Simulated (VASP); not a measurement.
# BiPd (P6_3/mmc) in VASP: a series of runs, part 3 of 3

VASP 6.6.1. Earlier steps stand in the parts before.

## Step 5: Electric field gradients, PBEsol (22.48 Å³/atom)

This run uses another cell than the first one, of 22.48 Å³/atom.

Contents of INCAR:

```
  PREC = Accurate
  ENCUT = 520
  EDIFF = 1E-8
  ISMEAR = -1
  SIGMA = 0.03
  LREAL = False
  LASPH = True
  NELM = 100
  ALGO = Normal
  ISIF = 2
  LWAVE = False
  LCHARG = False
  GGA = PS
  LEFG = True
  NBANDS = 33
```

Contents of KPOINTS:

```
Automatic mesh
0
Gamma
  9 9 6
```

Contents of POSCAR:

```
BiPd
1.0
    4.2580151694      0.0000000000      0.0000000000
   -2.1290075848      3.6875493065      0.0000000000
    0.0000000000      0.0000000000      5.7276832174
Bi Pd
2 2
Direct
    0.3333333333      0.6666666667      0.2500000000
    0.6666666667      0.3333333333      0.7500000000
    0.0000000000      0.0000000000      0.0000000000
    0.0000000000      0.0000000000      0.5000000000
```

Potentials or basis: VASP PAW PBE potentials, release 64 (Bi_d, Pd).

Started as:

```console
> cat potpaw_PBE.64/Bi_d/POTCAR potpaw_PBE.64/Pd/POTCAR > POTCAR
> mpirun -np 1 vasp_std > vasp.out
```

OUTCAR:

```text
PREC = Accurate
   ENCUT = 520
   EDIFF = 1E-8
   ISMEAR = -1
   LREAL = False
   LASPH = True
   NELM = 100
   ISIF = 2
   GGA = PS

 ion  position               nearest neighbor table
   1  0.333  0.667  0.250-   3 2.84   4 2.84   3 2.84   4 2.84   3 2.84   4 2.84   2 3.77   2 3.77
                             2 3.77   2 3.77   2 3.77   2 3.77
   2  0.667  0.333  0.750-   3 2.84   4 2.84   3 2.84   4 2.84   3 2.84   4 2.84   1 3.77   1 3.77
                             1 3.77   1 3.77   1 3.77   1 3.77
   3  0.000  0.000  0.000-   1 2.84   2 2.84   2 2.84   1 2.84   2 2.84   1 2.84   4 2.86   4 2.86

   4  0.000  0.000  0.500-   1 2.84   2 2.84   2 2.84   1 2.84   2 2.84   1 2.84   3 2.86   3 2.86

  LATTYP: Found a hexagonal cell.
 ALAT       =     4.2580151694
 C/A-ratio  =     1.3451533143

  Lattice vectors:

 A1 = (   4.2580151694,   0.0000000000,   0.0000000000)
 A2 = (  -2.1290075848,   3.6875493065,   0.0000000000)
 A3 = (   0.0000000000,   0.0000000000,   5.7276832174)

Analysis of symmetry for initial positions (statically):
=====================================================================
 Subroutine PRICEL returns:
 Original cell was already a primitive cell.

 Routine SETGRP: Setting up the symmetry group for a
 hexagonal supercell.

 Subroutine GETGRP returns: Found 24 space group operations
 (whereof 12 operations were pure point group operations)
 out of a pool of 24 trial point group operations.

The static configuration has the point symmetry D_3d.
 The point group associated with its full space group is D_6h.

Analysis of symmetry for dynamics (positions and initial velocities):
=====================================================================
 Subroutine PRICEL returns:
 Original cell was already a primitive cell.

 Routine SETGRP: Setting up the symmetry group for a
 hexagonal supercell.

 Subroutine GETGRP returns: Found 24 space group operations
 (whereof 12 operations were pure point group operations)
 out of a pool of 24 trial point group operations.

The dynamic configuration has the point symmetry D_3d.
 The point group associated with its full space group is D_6h.

 Subroutine INISYM returns: Found 24 space group operations
 (whereof 12 operations are pure point group operations),
 and found     1 'primitive' translations

----------------------------------------------------------------------------------------

                                     Primitive cell

  volume of cell :      89.9340

  direct lattice vectors                    reciprocal lattice vectors
     4.258015169  0.000000000  0.000000000     0.234851207  0.135591407  0.000000000
    -2.129007585  3.687549306  0.000000000     0.000000000  0.271182815  0.000000000
     0.000000000  0.000000000  5.727683217     0.000000000  0.000000000  0.174590661

  length of vectors
     4.258015169  4.258015170  5.727683217     0.271182815  0.271182815  0.174590661

  position of ions in fractional coordinates (direct lattice)
     0.333333333  0.666666667  0.250000000
[... 97 lines left out ...]
   ISMEAR =    -1;   SIGMA  =   0.03  broadening in eV -4-tet -1-fermi 0-gaus
   EFERMI_NEDOS =   21; number of points for ismear=-14 and -15
   IALGO  =     38    algorithm
   IMIX   =      4    mixing-type and parameters
     AMIX     =   0.40;   BMIX     =  1.00
     AMIX_MAG =   1.60;   BMIX_MAG =  1.00
  volume/ion in A,a.u.               =      22.48       151.73
  Fermi-wavevector in a.u.,A,eV,Ry     =   1.346140  2.543835 24.655012  1.812092
  Thomas-Fermi vector in A             =   2.473996
   LORBIT       =      0    0 simple, 1 ext, 2 COOP (PROOUT), +10 PAW based schemes
   GGA     = PS    functional components
   LHFCALC =     F    Hartree Fock is set to
   AEXX    =    0.0000 exact exchange contribution
   IVDW    =     0    specifies the selected vdW correction
   LEPSILON=     F    determine dielectric tensor
   LRPA    =     F    only Hartree local field effects (RPA)
 non-spin polarized calculation
  energy-cutoff  :      520.00
  volume of cell :       89.93
 maximum number of plane-waves:      2448
 NGX is ok and might be reduce to    32
   NGX = 15   NGY = 15   NGZ = 21

 number of electron      50.0000008 magnetization

 Free energy of the ion-electron system (eV)
  ---------------------------------------------------
  ext. energy  EPLUGINS =         0.00000000
  ---------------------------------------------------
  free energy    TOTEN  =       -21.80220910 eV

  energy without entropy =      -21.79329555  energy(sigma->0) =      -21.79775232

 E-fermi :   8.5768     XC(G=0): -11.4126

 val. band max:        8.5628782028   @ k =   0.1111   0.0000   0.0000
 cond. band min:       8.5835015222   @ k =   0.1111   0.0000   0.3333
 fundamental gap:      0.0206233194
 Fermi energy:         8.5767555696

 k-point     1 :       0.0000    0.0000    0.0000
  band No.  band energies     occupation
      1     -14.1808      2.00000
      2     -14.1808      2.00000
      3     -14.1411      2.00000
      4     -14.1391      2.00000
      5     -14.1391      2.00000
      6     -14.1321      2.00000
[... 853 lines left out ...]
     32      16.9845      0.00000
     33      17.7134      0.00000

 [... further k-points ...]

------------------------ aborting loop because EDIFF is reached ----------------------------------------

  FORCE on cell =-STRESS in cart. coord.  units (eV):
  Direction    XX          YY          ZZ          XY          YZ          ZX
  --------------------------------------------------------------------------------------
  -------------------------------------------------------------------------------------
  Total       -0.8370006     -0.8370006     -1.3035742      0.0000000      0.0000000      0.0000000
  in kB      -14.9111908    -14.9111908    -23.2232125      0.0000000      0.0000000      0.0000000
  external PRESSURE =     -17.6818647 kB  Pullay stress =       0.0000000 kB

 VOLUME and BASIS-vectors are now :
 -----------------------------------------------------------------------------
  energy-cutoff  :      520.00
  volume of cell :       89.93
      direct lattice vectors                 reciprocal lattice vectors
     4.258015169  0.000000000  0.000000000     0.234851207  0.135591407  0.000000000
    -2.129007585  3.687549306  0.000000000     0.000000000  0.271182815  0.000000000
     0.000000000  0.000000000  5.727683217     0.000000000  0.000000000  0.174590661

 POSITION                                       TOTAL-FORCE (eV/Angst)
 -----------------------------------------------------------------------------------
     -0.00000      2.45837      1.43192         0.000000     -0.000000      0.000000
      2.12901      1.22918      4.29576        -0.000000      0.000000      0.000000
      0.00000      0.00000      0.00000        -0.000000      0.000000      0.000000
      0.00000      0.00000      2.86384        -0.000000      0.000000      0.000000
 -----------------------------------------------------------------------------------
    total drift:                               -0.000000      0.000000      0.000000

  FREE ENERGIE OF THE ION-ELECTRON SYSTEM (eV)
  ---------------------------------------------------
  free  energy   TOTEN  =       -21.8022090959 eV

  energy  without entropy=      -21.7932955504  energy(sigma->0) =      -21.79775232

 Electric field gradients (V/A^2)
---------------------------------------------------------------------
 ion       V_xx      V_yy      V_zz      V_xy      V_xz      V_yz
---------------------------------------------------------------------
   1     -31.760   -31.759    63.519     0.001     0.000     0.000
   2     -31.760   -31.759    63.519     0.001    -0.000    -0.000
   3      23.649    23.648   -47.297    -0.001    -0.000     0.000
   4      23.649    23.648   -47.297    -0.001     0.000    -0.000
---------------------------------------------------------------------

 Electric field gradients after diagonalization (V/A^2)
 (convention: |V_zz| > |V_xx| > |V_yy|)
----------------------------------------------------------------------
 ion       V_xx      V_yy      V_zz     asymmetry (V_yy - V_xx)/ V_zz
----------------------------------------------------------------------
   1     -31.761   -31.758    63.519       0.000
   2     -31.761   -31.758    63.519       0.000
   3      23.649    23.648   -47.297       0.000
   4      23.649    23.648   -47.297       0.000
----------------------------------------------------------------------

           NMR quadrupolar parameters

 Cq : quadrupolar parameter    Cq=e*Q*V_zz/h
 eta: asymmetry parameters     (V_yy - V_xx)/ V_zz
 Q  : nuclear electric quadrupole moment in mb (millibarn)
----------------------------------------------------------------------
 ion       Cq(MHz)       eta       Q (mb)
----------------------------------------------------------------------
   1       0.154       0.000       1.000
   2       0.154       0.000       1.000
   3      -0.114       0.000       1.000
   4      -0.114       0.000       1.000
----------------------------------------------------------------------
```

OSZICAR:

```text
N       E                     dE             d eps       ncg     rms          rms(c)
DAV:   1     0.525279588988E+03    0.52528E+03   -0.24773E+04  3184   0.181E+03
DAV:   2     0.267092309208E+02   -0.49857E+03   -0.47891E+03  3224   0.492E+02
DAV:   3    -0.204024216317E+02   -0.47112E+02   -0.45839E+02  3720   0.159E+02
DAV:   4    -0.220641503552E+02   -0.16617E+01   -0.16563E+01  3624   0.309E+01
DAV:   5    -0.221478583489E+02   -0.83708E-01   -0.83701E-01  4816   0.654E+00    0.704E+00
DAV:   6    -0.218931858205E+02    0.25467E+00   -0.64641E-01  3613   0.655E+00    0.349E+00
DAV:   7    -0.218258835161E+02    0.67302E-01   -0.16011E-01  3973   0.373E+00    0.199E+00
DAV:   8    -0.218031973578E+02    0.22686E-01   -0.94106E-02  3389   0.217E+00    0.336E-01
DAV:   9    -0.218022553654E+02    0.94199E-03   -0.71033E-03  3927   0.867E-01    0.701E-02
DAV:  10    -0.218022039626E+02    0.51403E-04   -0.31121E-04  4132   0.193E-01    0.307E-02
DAV:  11    -0.218022093893E+02   -0.54266E-05   -0.36813E-05  3870   0.380E-02    0.496E-03
DAV:  12    -0.218022094048E+02   -0.15563E-07   -0.34565E-06  4343   0.140E-02    0.317E-03
DAV:  13    -0.218022092015E+02    0.20330E-06   -0.40064E-07  3568   0.513E-03    0.671E-04
DAV:  14    -0.218022090905E+02    0.11100E-06   -0.40854E-08  3595   0.207E-03    0.277E-04
DAV:  15    -0.218022091065E+02   -0.16012E-07   -0.34113E-09  1800   0.464E-04    0.692E-05
DAV:  16    -0.218022090952E+02    0.11299E-07   -0.69907E-10  1717   0.252E-04    0.300E-05
DAV:  17    -0.218022090959E+02   -0.66848E-09   -0.23432E-10  1665   0.143E-04
   1 F= -.21802209E+02 E0= -.21797752E+02  d E =-.891355E-02
```

It took 67 s on 1 thread of Intel Xeon 6975P-C (Granite Rapids), shared host; peak memory 0.28 GiB.

What came out:

```yaml
Free_energy: -21.8022 eV
Pressure: -1.8 GPa
Band_gap_on_the_k_mesh: zero (bands 25 and 26 overlap by 3.88 eV)
Largest_electric_field_gradient_by_atom: Bi +63.5; Pd -47.3 V/Å²
```

Levels at points of the mesh, in eV from the Fermi level:
| k point | band 21 | band 22 | band 23 | band 24 | band 25 | band 26 | band 27 | band 28 | band 29 | band 30 |
| --- | --- | --- | --- | --- | --- | --- | --- | --- | --- | --- |
| (0.00, 0.00, 0.00) | -1.98 | -1.98 | 0.05 | 0.89 | 0.89 | 2.93 | 3.02 | 3.12 | 3.12 | 3.50 |
| (0.00, 0.00, 0.50) | -2.80 | -2.80 | -0.85 | -0.85 | 2.37 | 2.37 | 2.37 | 2.37 | 5.14 | 5.14 |

Electric field gradients, principal values (V/Å²):
```
atom    least   middle  greatest (by size)
1 Bi  -31.758  -31.761              63.519
2 Bi  -31.758  -31.761              63.519
3 Pd   23.648   23.649             -47.297
4 Pd   23.648   23.649             -47.297
```

Caveat: without QUAD_EFG the Cq values of the log hold for a quadrupole moment of 1 mb, not for the nuclei; the PAW data sets were made with another functional, which shifts forces and pressure a little; spin-orbit coupling is left out, which moves the levels of the heavy elements.

## Step 6: Electric field gradients, PBEsol (22.48 Å³/atom)

This run uses another cell than the first one, of 22.48 Å³/atom.

Contents of INCAR:

```
SYSTEM = BiPd
PREC = Accurate
ENCUT = 520
EDIFF = 1E-8
ISMEAR = -1
SIGMA = 0.03
LREAL = .False.
LASPH = .True.
NELM = 100
ALGO = Normal
ISIF = 2
LWAVE = .False.
LCHARG = .False.
GGA = PS
LEFG = .True.
NBANDS = 33
```

Contents of KPOINTS:

```
regular mesh
0
Gamma
  9 9 6
  0 0 0
```

POSCAR is that of step 5.

Potentials or basis: VASP PAW PBE potentials, release 64 (Bi_d, Pd).

Started as:

```console
> cat potpaw_PBE.64/Bi_d/POTCAR potpaw_PBE.64/Pd/POTCAR > POTCAR
> mpirun -np 1 vasp_std > vasp.out
```

OUTCAR:

```text
SYSTEM = BiPd
   PREC = Accurate
   ENCUT = 520
   EDIFF = 1E-8
   ISMEAR = -1
   LREAL = .False.
   LASPH = .True.
   NELM = 100
   ISIF = 2
   GGA = PS

 ion  position               nearest neighbor table
   1  0.333  0.667  0.250-   3 2.84   4 2.84   3 2.84   4 2.84   3 2.84   4 2.84   2 3.77   2 3.77
                             2 3.77   2 3.77   2 3.77   2 3.77
   2  0.667  0.333  0.750-   3 2.84   4 2.84   3 2.84   4 2.84   3 2.84   4 2.84   1 3.77   1 3.77
                             1 3.77   1 3.77   1 3.77   1 3.77
   3  0.000  0.000  0.000-   1 2.84   2 2.84   2 2.84   1 2.84   2 2.84   1 2.84   4 2.86   4 2.86

   4  0.000  0.000  0.500-   1 2.84   2 2.84   2 2.84   1 2.84   2 2.84   1 2.84   3 2.86   3 2.86

  LATTYP: Found a hexagonal cell.
 ALAT       =     4.2580151694
 C/A-ratio  =     1.3451533143

  Lattice vectors:

 A1 = (   4.2580151694,   0.0000000000,   0.0000000000)
 A2 = (  -2.1290075848,   3.6875493065,   0.0000000000)
 A3 = (   0.0000000000,   0.0000000000,   5.7276832174)

Analysis of symmetry for initial positions (statically):
=====================================================================
 Subroutine PRICEL returns:
[... 1073 lines left out ...]
      0.00000      0.00000      0.00000        -0.000000      0.000000      0.000000
      0.00000      0.00000      2.86384        -0.000000      0.000000      0.000000
 -----------------------------------------------------------------------------------
    total drift:                               -0.000000      0.000000      0.000000

  FREE ENERGIE OF THE ION-ELECTRON SYSTEM (eV)
  ---------------------------------------------------
  free  energy   TOTEN  =       -21.8022090959 eV

  energy  without entropy=      -21.7932955504  energy(sigma->0) =      -21.79775232

 Electric field gradients (V/A^2)
---------------------------------------------------------------------
 ion       V_xx      V_yy      V_zz      V_xy      V_xz      V_yz
---------------------------------------------------------------------
   1     -31.760   -31.759    63.519     0.001     0.000     0.000
   2     -31.760   -31.759    63.519     0.001    -0.000    -0.000
   3      23.649    23.648   -47.297    -0.001    -0.000     0.000
   4      23.649    23.648   -47.297    -0.001     0.000    -0.000
---------------------------------------------------------------------

 Electric field gradients after diagonalization (V/A^2)
 (convention: |V_zz| > |V_xx| > |V_yy|)
----------------------------------------------------------------------
 ion       V_xx      V_yy      V_zz     asymmetry (V_yy - V_xx)/ V_zz
----------------------------------------------------------------------
   1     -31.761   -31.758    63.519       0.000
   2     -31.761   -31.758    63.519       0.000
   3      23.649    23.648   -47.297       0.000
   4      23.649    23.648   -47.297       0.000
----------------------------------------------------------------------

           NMR quadrupolar parameters

 Cq : quadrupolar parameter    Cq=e*Q*V_zz/h
 eta: asymmetry parameters     (V_yy - V_xx)/ V_zz
 Q  : nuclear electric quadrupole moment in mb (millibarn)
----------------------------------------------------------------------
 ion       Cq(MHz)       eta       Q (mb)
----------------------------------------------------------------------
   1       0.154       0.000       1.000
   2       0.154       0.000       1.000
   3      -0.114       0.000       1.000
   4      -0.114       0.000       1.000
----------------------------------------------------------------------
```

OSZICAR:

```text
N       E                     dE             d eps       ncg     rms          rms(c)
DAV:   1     0.525279588988E+03    0.52528E+03   -0.24773E+04  3184   0.181E+03
DAV:   2     0.267092309208E+02   -0.49857E+03   -0.47891E+03  3224   0.492E+02
DAV:   3    -0.204024216317E+02   -0.47112E+02   -0.45839E+02  3720   0.159E+02
DAV:   4    -0.220641503552E+02   -0.16617E+01   -0.16563E+01  3624   0.309E+01
DAV:   5    -0.221478583489E+02   -0.83708E-01   -0.83701E-01  4816   0.654E+00    0.704E+00
DAV:   6    -0.218931858205E+02    0.25467E+00   -0.64641E-01  3613   0.655E+00    0.349E+00
DAV:   7    -0.218258835161E+02    0.67302E-01   -0.16011E-01  3973   0.373E+00    0.199E+00
DAV:   8    -0.218031973578E+02    0.22686E-01   -0.94106E-02  3389   0.217E+00    0.336E-01
DAV:   9    -0.218022553654E+02    0.94199E-03   -0.71033E-03  3927   0.867E-01    0.701E-02
DAV:  10    -0.218022039626E+02    0.51403E-04   -0.31121E-04  4132   0.193E-01    0.307E-02
DAV:  11    -0.218022093893E+02   -0.54266E-05   -0.36813E-05  3870   0.380E-02    0.496E-03
DAV:  12    -0.218022094048E+02   -0.15563E-07   -0.34565E-06  4343   0.140E-02    0.317E-03
DAV:  13    -0.218022092015E+02    0.20330E-06   -0.40064E-07  3568   0.513E-03    0.671E-04
DAV:  14    -0.218022090905E+02    0.11100E-06   -0.40854E-08  3595   0.207E-03    0.277E-04
DAV:  15    -0.218022091065E+02   -0.16012E-07   -0.34113E-09  1800   0.464E-04    0.692E-05
DAV:  16    -0.218022090952E+02    0.11299E-07   -0.69907E-10  1717   0.252E-04    0.300E-05
DAV:  17    -0.218022090959E+02   -0.66848E-09   -0.23432E-10  1665   0.143E-04
   1 F= -.21802209E+02 E0= -.21797752E+02  d E =-.891355E-02
```

Wall time 70 s (1 thread of Intel Xeon 6975P-C (Granite Rapids), shared host); peak memory 0.28 GiB.

Results:

* Free energy: -21.8022 eV
* Pressure: -1.8 GPa
* Band gap on the k mesh: zero (bands 25 and 26 overlap by 3.88 eV)
* Largest electric field gradient by atom: Bi +63.5; Pd -47.3 V/Å²

Levels at points of the mesh, in eV from the Fermi level:
| k point | band 21 | band 22 | band 23 | band 24 | band 25 | band 26 | band 27 | band 28 | band 29 | band 30 |
| --- | --- | --- | --- | --- | --- | --- | --- | --- | --- | --- |
| (0.00, 0.00, 0.00) | -1.98 | -1.98 | 0.05 | 0.89 | 0.89 | 2.93 | 3.02 | 3.12 | 3.12 | 3.50 |
| (0.00, 0.00, 0.50) | -2.80 | -2.80 | -0.85 | -0.85 | 2.37 | 2.37 | 2.37 | 2.37 | 5.14 | 5.14 |

Electric field gradients, principal values (V/Å²):
| atom | least | middle | greatest (by size) |
| --- | --- | --- | --- |
| 1 Bi | -31.758 | -31.761 | 63.519 |
| 2 Bi | -31.758 | -31.761 | 63.519 |
| 3 Pd | 23.648 | 23.649 | -47.297 |
| 4 Pd | 23.648 | 23.649 | -47.297 |

Caveat: without QUAD_EFG the Cq values of the log hold for a quadrupole moment of 1 mb, not for the nuclei; the PAW data sets were made with another functional, which shifts forces and pressure a little; spin-orbit coupling is left out, which moves the levels of the heavy elements.

## Step 7: The runs side by side

```tsv
cell	gap on the mesh (eV)	pressure (GPa)
a = 4.216, b = 4.216, c = 5.671 Å, angles 90.0, 90.0, 120.0°, 4 atoms	none	1.3
a = 4.230, b = 4.230, c = 5.747 Å, angles 90.0, 90.0, 120.0°, 4 atoms	none	-0.8
a = 4.258, b = 4.258, c = 5.728 Å, angles 90.0, 90.0, 120.0°, 4 atoms	none	-1.8
```

Alike in all rows: task electric field gradients; level PBEsol; potentials or basis VASP PAW PBE potentials, release 64 (Bi_d, Pd); no spin polarisation; k mesh 9 × 9 × 6; cutoff (eV) 520; smearing fermi-dirac 0.03 eV.

Caveats: the PAW data sets were made with another functional, which shifts forces and pressure a little; spin-orbit coupling is left out, which moves the levels of the heavy elements.

Total energies depend on the potentials used, so only differences within one code and one set of settings carry meaning.

The gap in the log of VASP goes by the Fermi energy; the results here count the filled bands.